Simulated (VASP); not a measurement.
# Ga3Ir3C in VASP: single point with PBE

Aim: the single point of Ga3Ir3C with PBE.

All numbers are computed with VASP 6.6.1; they aren't measurements. Logs are shortened: lines on timing, memory, paths and dates and some standing lists are left out, and cuts for length are marked.

## (1) Starting point

The cell holds a slab with vacuum, 7 atoms: a = 3.056 Å, b = 3.056 Å, c = 26.641 Å, α = 90.00°, β = 90.00°, γ = 90.00°.

## (2) Single point, PBE

File INCAR:

```
  PREC = Accurate
  ENCUT = 520
  EDIFF = 1E-7
  ISMEAR = 0
  SIGMA = 0.1
  LREAL = F
  LASPH = T
  NELM = 100
  ALGO = Normal
  ISIF = 2
  LWAVE = F
  LCHARG = F
  LDIPOL = T
  IDIPOL = 3
  DIPOL = 0.5 0.5 0.494
  GGA = PE
  NBANDS = 44
```

File KPOINTS:

```
Automatic mesh
0
Gamma
  9 9 1
```

File POSCAR:

```
Ga3Ir3C
1.0
    3.0564115077      0.0000000000      0.0000000000
    0.0000000000      3.0564115077      0.0000000000
    0.0000000000      0.0000000000     26.6410287692
Ir Ga C
3 3 1
Direct
    0.5000000000      0.5000000000      0.3190567479
    0.5000000000      0.5000000000      0.4337824792
    0.5000000000      0.5000000000      0.5480670033
    0.0000000000      0.0000000000      0.3764196136
    0.0000000000      0.0000000000      0.4918285780
    0.0000000000      0.0000000000      0.6085109756
    0.0000000000      0.0000000000      0.6827007492
```

Potentials or basis: VASP PAW PBE potentials, release 64 (Ir, Ga_d, C).

The run is started by

```sh
> cat potpaw_PBE.64/Ir/POTCAR potpaw_PBE.64/Ga_d/POTCAR potpaw_PBE.64/C/POTCAR > POTCAR
> mpirun -np 1 vasp_std > vasp.out
```

OUTCAR:

```text
PREC = Accurate
   ENCUT = 520
   EDIFF = 1E-7
   ISMEAR = 0
   LREAL = F
   LASPH = T
   NELM = 100
   ISIF = 2
   GGA = PE

 ion  position               nearest neighbor table
   1  0.500  0.500  0.319-   4 2.65   4 2.65   4 2.65   4 2.65   2 3.06
   2  0.500  0.500  0.434-   4 2.65   4 2.65   4 2.65   4 2.65   5 2.66   5 2.66   5 2.66   5 2.66
                             3 3.04   1 3.06
   3  0.500  0.500  0.548-   5 2.63   5 2.63   5 2.63   5 2.63   6 2.70   6 2.70   6 2.70   6 2.70
                             2 3.04
   4  0.000  0.000  0.376-   2 2.65   2 2.65   2 2.65   2 2.65   1 2.65   1 2.65   1 2.65   1 2.65

   5  0.000  0.000  0.492-   3 2.63   3 2.63   3 2.63   3 2.63   2 2.66   2 2.66   2 2.66   2 2.66

   6  0.000  0.000  0.609-   7 1.98   3 2.70   3 2.70   3 2.70   3 2.70
   7  0.000  0.000  0.683-   6 1.98

  LATTYP: Found a simple tetragonal cell.
 ALAT       =     3.0564115077
 C/A-ratio  =     8.7164404080

  Lattice vectors:

 A1 = (   3.0564115077,   0.0000000000,   0.0000000000)
 A2 = (   0.0000000000,   3.0564115077,   0.0000000000)
 A3 = (   0.0000000000,   0.0000000000,  26.6410287692)

Analysis of symmetry for initial positions (statically):
=====================================================================
 Subroutine PRICEL returns:
 Original cell was already a primitive cell.

 Routine SETGRP: Setting up the symmetry group for a
 simple tetragonal supercell.

 Subroutine GETGRP returns: Found  8 space group operations
 (whereof  8 operations were pure point group operations)
 out of a pool of 16 trial point group operations.

The static configuration has the point symmetry C_4v.

Analysis of symmetry for dynamics (positions and initial velocities):
=====================================================================
 Subroutine PRICEL returns:
 Original cell was already a primitive cell.

 Routine SETGRP: Setting up the symmetry group for a
 simple tetragonal supercell.

 Subroutine GETGRP returns: Found  8 space group operations
 (whereof  8 operations were pure point group operations)
 out of a pool of 16 trial point group operations.

The dynamic configuration has the point symmetry C_4v.

 Subroutine INISYM returns: Found  8 space group operations
 (whereof  8 operations are pure point group operations),
 and found     1 'primitive' translations

----------------------------------------------------------------------------------------

                                     Primitive cell

  volume of cell :     248.8712

  direct lattice vectors                    reciprocal lattice vectors
     3.056411508  0.000000000  0.000000000     0.327181074  0.000000000  0.000000000
     0.000000000  3.056411508  0.000000000     0.000000000  0.327181074  0.000000000
     0.000000000  0.000000000 26.641028769     0.000000000  0.000000000  0.037536088

  length of vectors
     3.056411508  3.056411508 26.641028769     0.327181074  0.327181074  0.037536088

  position of ions in fractional coordinates (direct lattice)
     0.500000000  0.500000000  0.319056748
     0.500000000  0.500000000  0.433782479
     0.500000000  0.500000000  0.548067003
     0.000000000  0.000000000  0.376419614
     0.000000000  0.000000000  0.491828578
     0.000000000  0.000000000  0.608510976
     0.000000000  0.000000000  0.682700749

  ion indices of the primitive-cell ions
   primitive index   ion index
                 1           1
                 2           2
                 3           3
                 4           4
                 5           5
                 6           6
                 7           7

----------------------------------------------------------------------------------------

 KPOINTS: Automatic mesh

Automatic generation of k-mesh.
 Grid dimensions read from file:
 generate k-points for:    9    9    1

 Generating k-lattice:

  Cartesian coordinates                     Fractional coordinates (reciprocal lattice)
     0.036353453  0.000000000  0.000000000     0.111111111  0.000000000  0.000000000
     0.000000000  0.036353453  0.000000000     0.000000000  0.111111111  0.000000000
     0.000000000  0.000000000  0.037536088     0.000000000  0.000000000  1.000000000

  Length of vectors
     0.036353453  0.036353453  0.037536088

  Shift w.r.t. Gamma in fractional coordinates (k-lattice)
     0.000000000  0.000000000  0.000000000

 Subroutine IBZKPT returns following result:
 ===========================================

 Found     15 irreducible k-points:

 Following reciprocal coordinates:
            Coordinates               Weight
  0.000000  0.000000  0.000000      1.000000
  0.111111  0.000000  0.000000      4.000000
  0.222222  0.000000  0.000000      4.000000
  0.333333  0.000000  0.000000      4.000000
  0.444444  0.000000  0.000000      4.000000
  0.111111  0.111111  0.000000      4.000000
  0.222222  0.111111  0.000000      8.000000
  0.333333  0.111111  0.000000      8.000000
  0.444444  0.111111  0.000000      8.000000
  0.222222  0.222222  0.000000      4.000000
  0.333333  0.222222  0.000000      8.000000
  0.444444  0.222222  0.000000      8.000000
  0.333333  0.333333  0.000000      4.000000
  0.444444  0.333333  0.000000      8.000000
  0.444444  0.444444  0.000000      4.000000
   k-points           NKPTS =     15   k-points in BZ     NKDIM =     15   number of bands    NBANDS=     44
   number of dos      NEDOS =    301   number of ions     NIONS =      7
   total plane-waves  NPLWV = 115200
   dimension x,y,z NGX =    24 NGY =   24 NGZ =  200
   dimension x,y,z NGXF=    48 NGYF=   48 NGZF=  400
   ions per type =               3   3   1
   NGX,Y,Z   is equivalent  to a cutoff of  13.05, 13.05, 12.48 a.u.
   NGXF,Y,Z  is equivalent  to a cutoff of  26.11, 26.11, 24.96 a.u.
 SYSTEM =  unknown system
   PREC   = accura    normal or accurate (medium, high low for compatibility)
   ISTART =      0    job   : 0-new  1-cont  2-samecut
   ICHARG =      2    charge: 1-file 2-atom 10-const
   ISPIN  =      1    spin polarized calculation?
   LNONCOLLINEAR =      F non collinear calculations
   LSORBIT =      F    spin-orbit coupling
   LASPH  =      T    aspherical Exc in radial PAW
   ENCUT  =  520.0 eV  38.22 Ry    6.18 a.u.   5.68  5.68 49.53*2*pi/ulx,y,z
   NELM   =    100;   NELMIN=  2; NELMDL= -5     # of ELM steps
   EDIFF  = 0.1E-06   stopping-criterion for ELM
   LREAL  =      F    real-space projection
   EDIFFG = 0.1E-05   stopping-criterion for IOM
   NSW    =      0    number of steps for IOM
   IBRION =     -1    ionic relax: 0-MD 1-quasi-New 2-CG
   NFREE  =      0    steps in history (QN), initial steepest desc. (CG)
   ISIF   =      2    stress and relaxation
   ISYM   =      2    0-nonsym 1-usesym 2-fastsym
   POTIM  = 0.5000    time-step for ionic-motion
   TEBEG  =    0.0;   TEEND  =   0.0 temperature during run
   PSTRESS=    0.0 pullay stress
   NELECT =      70.0000    total number of electrons
   NUPDOWN=      -1.0000    fix difference up-down
   EMIN   =  10.00;   EMAX   =-10.00  energy-range for DOS
   EFERMI =   0.00;   METHOD = LEGACY
   ISMEAR =     0;   SIGMA  =   0.10  broadening in eV -4-tet -1-fermi 0-gaus
   EFERMI_NEDOS =   21; number of points for ismear=-14 and -15
   IALGO  =     38    algorithm
   IMIX   =      4    mixing-type and parameters
     AMIX     =   0.40;   BMIX     =  1.00
     AMIX_MAG =   1.60;   BMIX_MAG =  1.00
  volume/ion in A,a.u.               =      35.55       239.92
  Fermi-wavevector in a.u.,A,eV,Ry     =   1.072628  2.026974 15.653934  1.150532
  Thomas-Fermi vector in A             =   2.208404
   LORBIT       =      0    0 simple, 1 ext, 2 COOP (PROOUT), +10 PAW based schemes
   GGA     = PE    functional components
   LHFCALC =     F    Hartree Fock is set to
   AEXX    =    0.0000 exact exchange contribution
   IVDW    =     0    specifies the selected vdW correction
   LEPSILON=     F    determine dielectric tensor
   LRPA    =     F    only Hartree local field effects (RPA)
 non-spin polarized calculation
 Gauss-broadening in eV      SIGMA  =   0.10
  energy-cutoff  :      520.00
  volume of cell :      248.87
 maximum number of plane-waves:      6748
 NGX is ok and might be reduce to    24
   NGX = 11   NGY = 11   NGZ = 99

 number of electron      70.0000033 magnetization

 dipolmoment           0.000000      0.000000      0.129392 electrons x Angstroem

 Free energy of the ion-electron system (eV)
  ---------------------------------------------------
  ext. energy  EPLUGINS =         0.00000000
  ---------------------------------------------------
  free energy    TOTEN  =       -38.92968450 eV

  energy without entropy =      -38.89441856  energy(sigma->0) =      -38.91205153

 E-fermi :  -0.7255     XC(G=0):  -5.8662

 val. band max:       -0.7459726363   @ k =   0.4444   0.4444   0.0000
 cond. band min:      -0.7126590209   @ k =   0.1111   0.1111   0.0000
 fundamental gap:      0.0333136154
 Fermi energy:        -0.7254628722

 k-point     1 :       0.0000    0.0000    0.0000
  band No.  band energies     occupation
      1     -15.8224      2.00000
      2     -15.7445      2.00000
      3     -15.6428      2.00000
      4     -15.6428      2.00000
      5     -15.6131      2.00000
      6     -15.4747      2.00000
[... 36 lines left out ...]
     43       4.5553      0.00000
     44       5.4831      0.00000

 k-point     2 :       0.1111    0.0000    0.0000
  band No.  band energies     occupation
      1     -15.8062      2.00000
      2     -15.7323      2.00000
      3     -15.6586      2.00000
      4     -15.6443      2.00000
      5     -15.6230      2.00000
      6     -15.4585      2.00000
[... 36 lines left out ...]
     43       5.0451      0.00000
     44       5.1534      0.00000

 k-point     3 :       0.2222    0.0000    0.0000
  band No.  band energies     occupation
      1     -15.7788      2.00000
      2     -15.6974      2.00000
      3     -15.6890      2.00000
      4     -15.6486      2.00000
      5     -15.6474      2.00000
      6     -15.4279      2.00000
[... 36 lines left out ...]
     43       4.8732      0.00000
     44       5.2589      0.00000

 k-point     4 :       0.3333    0.0000    0.0000
  band No.  band energies     occupation
      1     -15.7617      2.00000
      2     -15.7401      2.00000
      3     -15.6755      2.00000
      4     -15.6531      2.00000
      5     -15.6280      2.00000
      6     -15.4063      2.00000
[... 459 lines left out ...]
     43       3.2167      0.00000
     44       4.3979      0.00000

 k-point    14 :       0.4444    0.3333    0.0000
  band No.  band energies     occupation
      1     -15.7814      2.00000
      2     -15.7398      2.00000
      3     -15.7157      2.00000
      4     -15.6314      2.00000
      5     -15.5361      2.00000
      6     -15.4312      2.00000
[... 36 lines left out ...]
     43       3.6219      0.00000
     44       3.8488      0.00000

 k-point    15 :       0.4444    0.4444    0.0000
  band No.  band energies     occupation
      1     -15.8061      2.00000
      2     -15.7342      2.00000
      3     -15.7323      2.00000
      4     -15.6204      2.00000
      5     -15.4983      2.00000
      6     -15.4549      2.00000
[... 36 lines left out ...]
     43       3.5323      0.00000
     44       3.6123      0.00000

------------------------ aborting loop because EDIFF is reached ----------------------------------------

 vacuum level on the upper side and lower side of the slab       (xc-potential included)         1.222        -1.235

  FORCE on cell =-STRESS in cart. coord.  units (eV):
  Direction    XX          YY          ZZ          XY          YZ          ZX
  --------------------------------------------------------------------------------------
  -------------------------------------------------------------------------------------
  Total       -6.9992861     -6.9992861     -2.0592715      0.0000000      0.0000000      0.0000000
  in kB      -45.0598438    -45.0598438    -13.2571311      0.0000000      0.0000000      0.0000000
  external PRESSURE =     -34.4589396 kB  Pullay stress =       0.0000000 kB

 VOLUME and BASIS-vectors are now :
 -----------------------------------------------------------------------------
  energy-cutoff  :      520.00
  volume of cell :      248.87
      direct lattice vectors                 reciprocal lattice vectors
     3.056411508  0.000000000  0.000000000     0.327181074  0.000000000  0.000000000
     0.000000000  3.056411508  0.000000000     0.000000000  0.327181074  0.000000000
     0.000000000  0.000000000 26.641028769     0.000000000  0.000000000  0.037536088

 POSITION                                       TOTAL-FORCE (eV/Angst)
 -----------------------------------------------------------------------------------
      1.52821      1.52821      8.50000        -0.000000     -0.000000      1.497942
      1.52821      1.52821     11.55641        -0.000000      0.000000      0.066950
      1.52821      1.52821     14.60107         0.000000      0.000000      0.008265
      0.00000      0.00000     10.02821         0.000000      0.000000     -1.599726
      0.00000      0.00000     13.10282         0.000000      0.000000      0.001189
      0.00000      0.00000     16.21136        -0.000000      0.000000      0.042845
      0.00000      0.00000     18.18785        -0.000000      0.000000     -0.017466
 -----------------------------------------------------------------------------------
    total drift:                                0.000000      0.000000     -0.000005

  FREE ENERGIE OF THE ION-ELECTRON SYSTEM (eV)
  ---------------------------------------------------
  free  energy   TOTEN  =       -38.9296844994 eV

  energy  without entropy=      -38.8944185577  energy(sigma->0) =      -38.91205153

 vacuum level on the upper side and lower side of the slab         6.896         4.387
```

It took 6.6 min on 1 thread of AMD EPYC 7R43 (Zen 3), shared host; peak memory 0.37 GiB.

What came out:

| Quantity | Value |
| --- | --- |
| Free energy | -38.9297 eV |
| Largest force | 1.600 eV/Å |
| Band gap on the k mesh | none (metal or under the smearing width) |

Forces on the atoms (eV/Å):
```
Ir   0.000  0.000  1.498
Ir   0.000  0.000  0.067
Ir   0.000  0.000  0.008
Ga   0.000  0.000 -1.600
Ga   0.000  0.000  0.001
Ga   0.000  0.000  0.043
C    0.000  0.000 -0.017
```

Spin-orbit coupling is left out, which matters for the levels of Ir.
